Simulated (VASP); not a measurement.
# ZrCu5 (F-43m) in VASP: single point with PBEsol

Aim: the single point of ZrCu5 with PBEsol.

Everything below comes from runs of VASP 6.6.1. Logs are shortened: lines on timing, memory, paths and dates and some standing lists are left out, and cuts for length are marked.

## (1) The cell of the first run

It takes space group F-43m (No. 216, cubic). The conventional cell has a = 6.649 Å, b = 6.649 Å, c = 6.649 Å, α = 90.00°, β = 90.00°, γ = 90.00°. Zr (site symmetry -43m) has 16 Cu at 2.76 to 2.88 Å within 3.6 Å. Within 3.6 Å of Cu (site symmetry -43m) lie 12 Cu at 2.76 Å and 4 Zr at 2.88 Å. Cu (site symmetry 3m) has 9 Cu at 2.34 to 2.76 Å and 3 Zr at 2.76 Å within 3.1 Å.

## (2) Single point, PBEsol (12.25 Å³/atom)

The input, INCAR:

```
SYSTEM = ZrCu5
  PREC = Accurate
  ENCUT = 590
  EDIFF = 1E-6
  ISMEAR = 0
  SIGMA = 0.1
  LREAL = .False.
  LASPH = .True.
  NELM = 300
  ALGO = All
  ISIF = 2
  LWAVE = .False.
  LCHARG = .True.
  GGA = PS
  LVHAR = .True.
  NBANDS = 42
  GGA_COMPAT = .False.
  ISEARCH = 1
  KPAR = 4
```

The input, KPOINTS:

```
Automatic mesh
0
Gamma
  10 10 10
  0 0 0
```

The input, POSCAR:

```
ZrCu5
1.0
    0.0000000000      3.3247442315      3.3247442315
    3.3247442315      0.0000000000      3.3247442315
    3.3247442315      3.3247442315      0.0000000000
Zr Cu
1 5
Direct
    0.0000000000      0.0000000000      0.0000000000
    0.7500000000      0.7500000000      0.7500000000
    0.3757583130      0.8727250611      0.3757583130
    0.3757583130      0.3757583130      0.8727250611
    0.3757583130      0.3757583130      0.3757583130
    0.8727250611      0.3757583130      0.3757583130
```

Potentials or basis: VASP PAW PBE potentials, release 64 (Zr_sv, Cu).

On the command line:

```sh
$ cat potpaw_PBE.64/Zr_sv/POTCAR potpaw_PBE.64/Cu/POTCAR > POTCAR
$ mpirun -np 4 vasp_std > vasp.out
```

OUTCAR:

```text
SYSTEM = ZrCu5
   PREC = Accurate
   ENCUT = 590
   EDIFF = 1E-6
   ISMEAR = 0
   LREAL = .False.
   LASPH = .True.
   NELM = 300
   ISIF = 2
   GGA = PS

 ion  position               nearest neighbor table
   1  0.000  0.000  0.000-   3 2.76   6 2.76   4 2.76   6 2.76   3 2.76   4 2.76   5 2.76   5 2.76
                             5 2.76   3 2.76   4 2.76   6 2.76   2 2.88   2 2.88   2 2.88   2 2.88
   2  0.750  0.750  0.750-   3 2.76   4 2.76   6 2.76   5 2.76   5 2.76   5 2.76   3 2.76   3 2.76
                             6 2.76   4 2.76   4 2.76   6 2.76   1 2.88   1 2.88   1 2.88   1 2.88
   3  0.376  0.873  0.376-   4 2.34   5 2.34   6 2.34   4 2.37   5 2.37   6 2.37   2 2.76   2 2.76
                             2 2.76   1 2.76   1 2.76   1 2.76
   4  0.376  0.376  0.873-   3 2.34   5 2.34   6 2.34   5 2.37   3 2.37   6 2.37   2 2.76   2 2.76
                             2 2.76   1 2.76   1 2.76   1 2.76
   5  0.376  0.376  0.376-   3 2.34   4 2.34   6 2.34   4 2.37   3 2.37   6 2.37   2 2.76   2 2.76
                             2 2.76   1 2.76   1 2.76   1 2.76
   6  0.873  0.376  0.376-   3 2.34   4 2.34   5 2.34   5 2.37   4 2.37   3 2.37   2 2.76   2 2.76
                             2 2.76   1 2.76   1 2.76   1 2.76

  LATTYP: Found a face centered cubic cell.
 ALAT       =     6.6494884630

  Lattice vectors:

 A1 = (   0.0000000000,   3.3247442315,   3.3247442315)
 A2 = (   3.3247442315,   0.0000000000,   3.3247442315)
 A3 = (   3.3247442315,   3.3247442315,   0.0000000000)

Analysis of symmetry for initial positions (statically):
=====================================================================
 Subroutine PRICEL returns:
 Original cell was already a primitive cell.

 Routine SETGRP: Setting up the symmetry group for a
 face centered cubic supercell.

 Subroutine GETGRP returns: Found 24 space group operations
 (whereof 24 operations were pure point group operations)
 out of a pool of 48 trial point group operations.

The static configuration has the point symmetry T_d .

Analysis of symmetry for dynamics (positions and initial velocities):
=====================================================================
 Subroutine PRICEL returns:
 Original cell was already a primitive cell.

 Routine SETGRP: Setting up the symmetry group for a
 face centered cubic supercell.

 Subroutine GETGRP returns: Found 24 space group operations
 (whereof 24 operations were pure point group operations)
 out of a pool of 48 trial point group operations.

The dynamic configuration has the point symmetry T_d .

[... 111 lines left out ...]
   NFREE  =      0    steps in history (QN), initial steepest desc. (CG)
   ISIF   =      2    stress and relaxation
   ISYM   =      2    0-nonsym 1-usesym 2-fastsym
   POTIM  = 0.5000    time-step for ionic-motion
   TEBEG  =    0.0;   TEEND  =   0.0 temperature during run
   PSTRESS=    0.0 pullay stress
   NELECT =      67.0000    total number of electrons
   NUPDOWN=      -1.0000    fix difference up-down
   EMIN   =  10.00;   EMAX   =-10.00  energy-range for DOS
   EFERMI =   0.00;   METHOD = LEGACY
   ISMEAR =     0;   SIGMA  =   0.10  broadening in eV -4-tet -1-fermi 0-gaus
   EFERMI_NEDOS =   21; number of points for ismear=-14 and -15
   IALGO  =     58    algorithm
   IMIX   =      4    mixing-type and parameters
     AMIX     =   0.40;   BMIX     =  1.00
     AMIX_MAG =   1.60;   BMIX_MAG =  1.00
  volume/ion in A,a.u.               =      12.25        82.67
  Fermi-wavevector in a.u.,A,eV,Ry     =   1.587321  2.999602 34.281091  2.519589
  Thomas-Fermi vector in A             =   2.686497
   LORBIT       =      0    0 simple, 1 ext, 2 COOP (PROOUT), +10 PAW based schemes
   GGA     = PS    functional components
   LHFCALC =     F    Hartree Fock is set to
   AEXX    =    0.0000 exact exchange contribution
   IVDW    =     0    specifies the selected vdW correction
   LEPSILON=     F    determine dielectric tensor
   LRPA    =     F    only Hartree local field effects (RPA)
 non-spin polarized calculation
 Gauss-broadening in eV      SIGMA  =   0.10
  energy-cutoff  :      590.00
  volume of cell :       73.50
 maximum number of plane-waves:      2421
 NGX is ok and might be reduce to    40
   NGX = 19   NGY = 19   NGZ = 19

 number of electron      66.9999967 magnetization

 Free energy of the ion-electron system (eV)
  ---------------------------------------------------
  ext. energy  EPLUGINS =         0.00000000
  ---------------------------------------------------
  free energy    TOTEN  =       -31.25220460 eV

  energy without entropy =      -31.23370932  energy(sigma->0) =      -31.24295696

 E-fermi :   9.4090     XC(G=0): -13.0778

 val. band max:        9.3818559404   @ k =  -0.2000   0.1000   0.0000
 cond. band min:       9.4184748240   @ k =   0.5000   0.5000   0.0000
 fundamental gap:      0.0366188837
 Fermi energy:         9.4089563090

 k-point     1 :       0.0000    0.0000    0.0000
  band No.  band energies     occupation
      1     -39.6064      2.00000
      2     -17.7196      2.00000
      3     -17.7196      2.00000
      4     -17.7196      2.00000
      5      -0.1021      2.00000
      6       3.4595      2.00000
[... 1069 lines left out ...]
     41      17.2583      0.00000
     42      17.4599      0.00000

 [... further k-points ...]

------------------------ aborting loop because EDIFF is reached ----------------------------------------

  FORCE on cell =-STRESS in cart. coord.  units (eV):
  Direction    XX          YY          ZZ          XY          YZ          ZX
  --------------------------------------------------------------------------------------
  -------------------------------------------------------------------------------------
  Total        5.5768811      5.5768811      5.5768811      0.0000000     -0.0000000      0.0000000
  in kB      121.5618343    121.5618343    121.5618343      0.0000000     -0.0000000      0.0000000
  external PRESSURE =     121.5618343 kB  Pullay stress =       0.0000000 kB

 VOLUME and BASIS-vectors are now :
 -----------------------------------------------------------------------------
  energy-cutoff  :      590.00
  volume of cell :       73.50
      direct lattice vectors                 reciprocal lattice vectors
     0.000000000  3.324744231  3.324744231    -0.150387508  0.150387508  0.150387508
     3.324744231  0.000000000  3.324744231     0.150387508 -0.150387508  0.150387508
     3.324744231  3.324744231  0.000000000     0.150387508  0.150387508 -0.150387508

 POSITION                                       TOTAL-FORCE (eV/Angst)
 -----------------------------------------------------------------------------------
      0.00000      0.00000      0.00000        -0.000000      0.000000      0.000000
      4.98712      4.98712      4.98712        -0.000000      0.000000      0.000000
      4.15089      2.49860      4.15089        -0.005096      0.005096     -0.005096
      4.15089      4.15089      2.49860        -0.005096     -0.005096      0.005096
      2.49860      2.49860      2.49860         0.005096      0.005096      0.005096
      2.49860      4.15089      4.15089         0.005096     -0.005096     -0.005096
 -----------------------------------------------------------------------------------
    total drift:                               -0.000001     -0.000001     -0.000001

  FREE ENERGIE OF THE ION-ELECTRON SYSTEM (eV)
  ---------------------------------------------------
  free  energy   TOTEN  =       -31.2522045975 eV

  energy  without entropy=      -31.2337093265  energy(sigma->0) =      -31.24295696
```

OSZICAR:

```text
N       E                     dE             d eps       ncg     rms           ort
DAV:   1     0.732130879331E+03    0.73213E+03   -0.34378E+04  1974   0.322E+03
DAV:   2     0.671255043923E+02   -0.66501E+03   -0.64082E+03  1974   0.558E+02
DAV:   3    -0.317331594933E+02   -0.98859E+02   -0.92950E+02  1974   0.252E+02
DAV:   4    -0.386596721088E+02   -0.69265E+01   -0.67673E+01  1974   0.731E+01
DAV:   5    -0.388944887536E+02   -0.23482E+00   -0.23418E+00  1974   0.110E+01
SDA:   6    -0.123927648250E+01    0.37655E+02   -0.23418E+00  1974   0.496E+03   0.000E+00
CGA:   7    -0.272037423794E+02   -0.25964E+02   -0.31258E+02  1974   0.175E+02  -0.721E+02
CGA:   8    -0.295730027596E+02   -0.23693E+01   -0.23614E+01  1974   0.691E+01  -0.154E+00
CGA:   9    -0.307686539123E+02   -0.11957E+01   -0.12004E+01  1974   0.187E+01   0.258E+00
CGA:  10    -0.310280222544E+02   -0.25937E+00   -0.25924E+00  1974   0.818E+00  -0.500E-02
CGA:  11    -0.311755115946E+02   -0.14749E+00   -0.14750E+00  1974   0.395E+00  -0.120E-02
CGA:  12    -0.312236025401E+02   -0.48091E-01   -0.48210E-01  1974   0.866E-01   0.957E-04
[... 13 lines left out ...]
CGA:  26    -0.312522038054E+02   -0.12347E-05   -0.12362E-05  1974   0.307E-05  -0.102E-06
CGA:  27    -0.312522045975E+02   -0.79216E-06   -0.80605E-06  1974   0.196E-05  -0.154E-06
   1 F= -.31252205E+02 E0= -.31242957E+02  d E =-.184953E-01
```

Run time: 76 s. Hardware: 4 MPI ranks of Intel Xeon Platinum 8375C at 2.90GHz (Ice Lake), shared host; peak memory 0.47 GiB.

Results:

```yaml
Free_energy: -31.2522 eV
Pressure: 12.2 GPa
Largest_force: 0.009 eV/Å
Band_gap_on_the_k_mesh: zero (an odd number of electrons rules out a gap without spin polarisation)
```

Forces on the atoms (eV/Å):
```
Zr   0.000  0.000  0.000
Cu   0.000  0.000  0.000
Cu  -0.005  0.005 -0.005
Cu  -0.005 -0.005  0.005
Cu   0.005  0.005  0.005
Cu   0.005 -0.005 -0.005
```

Levels at points of the mesh, in eV from the Fermi level:
```csv
k point,band 32,band 33,band 34,band 35,band 36,band 37
"(0.00, 0.00, 0.00)",-1.25,-1.25,-0.37,0.19,0.19,3.93
"(0.50, 0.00, 0.00)",-0.50,-0.50,-0.33,1.26,1.26,1.97
"(0.50, 0.50, 0.00)",-1.90,0.01,0.01,0.56,1.31,1.77
```

Caveat: the cell stands under pressure; the PAW data sets were made with another functional, which shifts forces and pressure a little.

The gap in the log of VASP goes by the Fermi energy; the results here count the filled bands.